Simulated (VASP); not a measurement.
# La8S7 (a cell with a defect) in VASP: further runs, part 2 of 2

VASP 6.6.1.

### Step 3. Single point, PBE

Contents of INCAR:

```
SYSTEM = La8S7
  PREC = Accurate
  ENCUT = 520
  EDIFF = 1E-7
  ISMEAR = -1
  SIGMA = 0.1
  LREAL = .False.
  LASPH = .True.
  NELM = 60
  ALGO = Normal
  ISIF = 2
  LWAVE = .False.
  LCHARG = .True.
  GGA = PE
  LELF = .True.
  LVHAR = .True.
  NBANDS = 78
```

Contents of KPOINTS:

```
Automatic mesh
0
Gamma
  2 2 2
  0 0 0
```

Contents of POSCAR:

```
La8S7
1.0
    0.0000000000      5.7635380000      5.7635380000
    5.7635380000      0.0000000000      5.7635380000
    5.7635380000      5.7635380000      0.0000000000
La S
8 7
Direct
   -0.0053547838     -0.0005686611      0.0003632318
   -0.0105043118      0.0258025539      0.4963881560
   -0.0104977186      0.4954756957      0.0266978373
    0.0613054863      0.4997327163      0.5006444826
    0.5062901468     -0.0005608534      0.0003526480
    0.5109900377     -0.0257991706      0.5049940679
    0.5110031373      0.5040752746     -0.0248984218
    0.4390061278      0.4997184889      0.5006651296
    0.2663384886      0.2486030282      0.2495052518
    0.2500785108      0.2181102996      0.7824416183
    0.2500899621      0.7815296785      0.2190532968
    0.2354385449      0.7502705803      0.7511854698
    0.7366962793      0.2486087539      0.2495187852
    0.7533757911      0.4964726527      0.4973882362
    0.7642501880      0.7502804701      0.7511880723
```

Potentials or basis: VASP PAW PBE potentials, release 64 (La, S).

Launch:

```sh
$ cat potpaw_PBE.64/La/POTCAR potpaw_PBE.64/S/POTCAR > POTCAR
$ mpirun -np 1 vasp_std > vasp.out
```

Wall time 11 min (1 thread of Intel Xeon 6975P-C (Granite Rapids), shared host); peak memory 0.66 GiB.

Results (log left out):

```yaml
Free_energy: -94.4737 eV
Pressure: 5.9 GPa
Largest_force: 0.042 eV/Å
Band_gap_on_the_k_mesh: none (metal or under the smearing width)
```

Forces in eV/Å, atoms in the order of the input:
```
La   0.000  0.020  0.019
La  -0.015 -0.014  0.009
La  -0.015  0.009 -0.014
La   0.004  0.030  0.029
La   0.000 -0.015 -0.016
La   0.013  0.008 -0.013
La   0.013 -0.013  0.008
La   0.004 -0.028 -0.029
S   -0.004 -0.017 -0.017
S   -0.001  0.018 -0.017
S   -0.002 -0.018  0.018
S    0.005  0.016  0.016
S   -0.003  0.015  0.015
S   -0.003  0.007  0.008
S    0.005 -0.017 -0.017
```

Stress tensor (GPa, compression positive):
```
0.01 0.00 0.00
0.00 8.83 2.93
0.00 2.93 8.83
```

Levels at points of the mesh, in eV from the Fermi level:
```
           k point  band 63  band 64  band 65  band 66  band 67  band 68
(0.00, 0.00, 0.00)    -0.84    -0.46     0.25     0.43     0.77     0.79
(0.50, 0.00, 0.00)    -0.32    -0.14    -0.03    -0.01     0.09     0.55
(0.00, 0.50, 0.00)    -0.35    -0.34    -0.19    -0.13     0.21     0.32
(0.00, 0.00, 0.50)    -0.35    -0.34    -0.19    -0.13     0.21     0.32
(0.50, 0.50, 0.50)    -0.32    -0.14    -0.03    -0.01     0.09     0.55
(0.50, 0.50, 0.00)    -0.61    -0.44    -0.18     0.21     0.49     0.59
(0.00, 0.50, 0.50)    -0.31    -0.26     0.18     0.24     0.51     0.57
(0.50, 0.00, 0.50)    -0.61    -0.44    -0.18     0.21     0.49     0.59
```

Caveat: the k mesh is coarse (spacing up to 0.47 Å⁻¹), so the values aren't converged. The run has no spin-orbit coupling, so splittings on La are missing.

### Step 4. Single point, PBE

Contents of INCAR:

```
SYSTEM = La8S7
  PREC = Accurate
  ENCUT = 520
  EDIFF = 1E-7
  ISMEAR = -1
  SIGMA = 0.1
  LREAL = .FALSE.
  LASPH = .TRUE.
  NELM = 60
  ALGO = Normal
  ISIF = 2
  LWAVE = .FALSE.
  LCHARG = .TRUE.
  GGA = PE
  LELF = .TRUE.
  LVHAR = .TRUE.
  NBANDS = 78
```

Contents of KPOINTS:

```
Automatic mesh
0
G
  2 2 2
  0 0 0
```

Contents of POSCAR:

```
La8S7
1.0
    0.0000000000      5.7635380000      5.7635380000
    5.7635380000      0.0000000000      5.7635380000
    5.7635380000      5.7635380000      0.0000000000
La S
8 7
Direct
   -0.0094628508     -0.0058503128      0.0056179902
   -0.0035005408      0.0139892372      0.4941208855
   -0.0046160015      0.4972280047      0.0130639375
    0.0432697763      0.4956729703      0.5042434005
    0.5105102977     -0.0058345239      0.0056008133
    0.5060139276     -0.0135150493      0.5025455718
    0.5043785605      0.5060442041     -0.0136891611
    0.4576170054      0.4956452096      0.5042754988
    0.2608200900      0.2513904654      0.2474749885
    0.2504762700      0.2193518113      0.7804837064
    0.2502876705      0.7725292173      0.2277478695
    0.2406121032      0.7523264356      0.7483717467
    0.7413836779      0.2513752837      0.2474931197
    0.7513643529      0.6330398099      0.3650174598
    0.7597607581      0.7523436126      0.7483550902
```

Launch:

```sh
$ cat potpaw_PBE.64/La/POTCAR potpaw_PBE.64/S/POTCAR > POTCAR
$ mpirun -np 1 vasp_std > vasp.out
```

It took 11 min on 1 thread of Intel Xeon 6975P-C (Granite Rapids), shared host; peak memory 0.66 GiB.

Results (log left out):

- Free energy: -96.0292 eV
- Pressure: 5.2 GPa
- Largest force: 2.012 eV/Å
- Band gap on the k mesh: none (metal or under the smearing width)

Forces in eV/Å, atoms in the order of the input:
```
La   0.000  0.120 -0.199
La  -0.166  0.142 -0.146
La  -0.145  0.001 -0.003
La  -0.004 -0.052 -0.347
La   0.000  0.201 -0.118
La   0.123  0.005 -0.006
La   0.156  0.141 -0.145
La  -0.004  0.349  0.056
S    0.003  0.003 -0.132
S   -0.007  0.072 -0.071
S   -0.004  0.175 -0.175
S   -0.002  0.128 -0.005
S    0.004  0.132 -0.003
S    0.047 -1.421  1.424
S   -0.001  0.005 -0.129
```

Stress tensor (GPa, compression positive):
```
 2.92  0.02 -0.02
 0.02  6.39  1.33
-0.02  1.33  6.39
```

Levels at points of the mesh, in eV from the Fermi level:
| k point | band 61 | band 62 | band 63 | band 64 | band 65 | band 66 | band 67 | band 68 | band 69 | band 70 |
| --- | --- | --- | --- | --- | --- | --- | --- | --- | --- | --- |
| (0.00, 0.00, 0.00) | -1.69 | -1.30 | -1.21 | -0.62 | 0.39 | 0.42 | 0.66 | 1.08 | 1.13 | 1.16 |
| (0.50, 0.00, 0.00) | -0.76 | -0.70 | -0.65 | -0.26 | -0.12 | -0.10 | 0.08 | 0.39 | 0.65 | 0.75 |
| (0.00, 0.50, 0.00) | -0.62 | -0.53 | -0.41 | -0.35 | -0.13 | -0.05 | 0.07 | 0.48 | 0.66 | 0.86 |
| (0.00, 0.00, 0.50) | -0.61 | -0.53 | -0.42 | -0.35 | -0.13 | -0.05 | 0.07 | 0.47 | 0.67 | 0.87 |
| (0.50, 0.50, 0.50) | -0.76 | -0.70 | -0.65 | -0.26 | -0.12 | -0.10 | 0.08 | 0.39 | 0.65 | 0.75 |
| (0.50, 0.50, 0.00) | -1.05 | -0.83 | -0.59 | -0.12 | -0.06 | 0.20 | 0.22 | 0.55 | 0.69 | 0.86 |
| (0.00, 0.50, 0.50) | -1.07 | -0.70 | -0.37 | 0.05 | 0.07 | 0.33 | 0.46 | 0.50 | 0.67 | 0.88 |
| (0.50, 0.00, 0.50) | -1.05 | -0.83 | -0.59 | -0.12 | -0.06 | 0.20 | 0.22 | 0.55 | 0.69 | 0.86 |

Caveat: the k mesh is coarse (spacing up to 0.47 Å⁻¹), so the values aren't converged. Spin-orbit coupling is left out, which matters for the levels of La.

### Step 5. Single point, PBE

Contents of INCAR:

```
ALGO     = Normal         # electronic algorithm
EDIFF    = 1E-7           # SCF threshold, eV
ENCUT    = 520            # plane-wave cutoff, eV
GGA      = PE             # functional
ISIF     = 2              # what is computed and relaxed
ISMEAR   = -1             # smearing method
LASPH    = True           # aspherical terms in the spheres
LCHARG   = True           # write CHGCAR
LELF     = True           # ELF
LREAL    = False          # projectors in reciprocal space
LVHAR    = True         
LWAVE    = False          # write WAVECAR
NBANDS   = 78             # bands
NELM     = 80             # most SCF steps
PREC     = Accurate       # precision mode
SIGMA    = 0.1            # smearing width, eV
```

Contents of KPOINTS:

```
k-points
0
Gamma
  2 2 2
```

Contents of POSCAR:

```
La8S7
1.0
    0.0000000000      5.7635380000      5.7635380000
    5.7635380000      0.0000000000      5.7635380000
    5.7635380000      5.7635380000      0.0000000000
La S
8 7
Direct
    0.0016797842     -0.0016343260      0.0013508196
    0.0017335706     -0.0016695474      0.4992410044
    0.0006999173      0.4990982969      0.0006039693
    0.0013433589      0.5003424112      0.4994641312
    0.4995734391     -0.0016952261      0.0014221299
    0.5007696661     -0.0007781679      0.5004216160
    0.4995939994      0.5003227184      0.0014322800
    0.4995624216      0.5004169314      0.4992327629
    0.2507510144      0.2492434335      0.2504558832
    0.2506319903      0.2495055988      0.7502917479
    0.2505118384      0.7492645143      0.2503228919
    0.2505212076      0.7493438058      0.7504176254
    0.7506325108      0.2493379934      0.2503961976
    0.7506156809      0.7493832781      0.2502844607
    0.7507028669      0.7492407441      0.7506202787
```

Launch:

```sh
$ cat potpaw_PBE.64/La/POTCAR potpaw_PBE.64/S/POTCAR > POTCAR
$ mpirun -np 1 vasp_std > vasp.out
```

Run time: 8.7 min. Hardware: 1 thread of Intel Xeon 6975P-C (Granite Rapids), shared host; peak memory 0.65 GiB.

The run converged. Its results:

* Free energy: -97.6615 eV
* Pressure: 4.4 GPa
* Largest force: 0.012 eV/Å
* Band gap on the k mesh: none (metal or under the smearing width)

Forces in eV/Å, atoms in the order of the input:
```
La   0.001  0.001 -0.001
La  -0.002  0.001 -0.005
La   0.001 -0.005  0.005
La  -0.002  0.007  0.009
La   0.001 -0.001 -0.004
La   0.004  0.000 -0.003
La   0.001 -0.001  0.001
La   0.003 -0.001  0.002
S    0.002  0.000 -0.001
S   -0.006  0.000 -0.007
S    0.003  0.003  0.001
S   -0.003  0.002  0.002
S   -0.002 -0.001 -0.003
S    0.001  0.001  0.001
S   -0.005 -0.006  0.002
```

Levels at points of the mesh, in eV from the Fermi level:
```csv
k point,band 62,band 63,band 64,band 65,band 66,band 67,band 68,band 69
"(0.00, 0.00, 0.00)",-1.80,-1.80,-0.72,0.37,0.37,0.37,1.28,1.33
"(0.50, 0.00, 0.00)",-0.43,-0.43,-0.42,-0.12,-0.12,0.00,0.28,0.63
"(0.00, 0.50, 0.00)",-0.43,-0.43,-0.42,-0.12,-0.12,0.00,0.28,0.64
"(0.00, 0.00, 0.50)",-0.43,-0.43,-0.42,-0.12,-0.12,0.00,0.28,0.63
"(0.50, 0.50, 0.50)",-0.43,-0.43,-0.42,-0.12,-0.12,0.00,0.28,0.63
"(0.50, 0.50, 0.00)",-0.90,-0.73,-0.03,0.17,0.17,0.59,0.59,0.76
"(0.00, 0.50, 0.50)",-0.90,-0.73,-0.03,0.17,0.17,0.59,0.59,0.76
"(0.50, 0.00, 0.50)",-0.90,-0.73,-0.03,0.17,0.17,0.59,0.59,0.76
```

Caveat: the k mesh is coarse (spacing up to 0.47 Å⁻¹), so the values aren't converged. The run has no spin-orbit coupling, so splittings on La are missing.
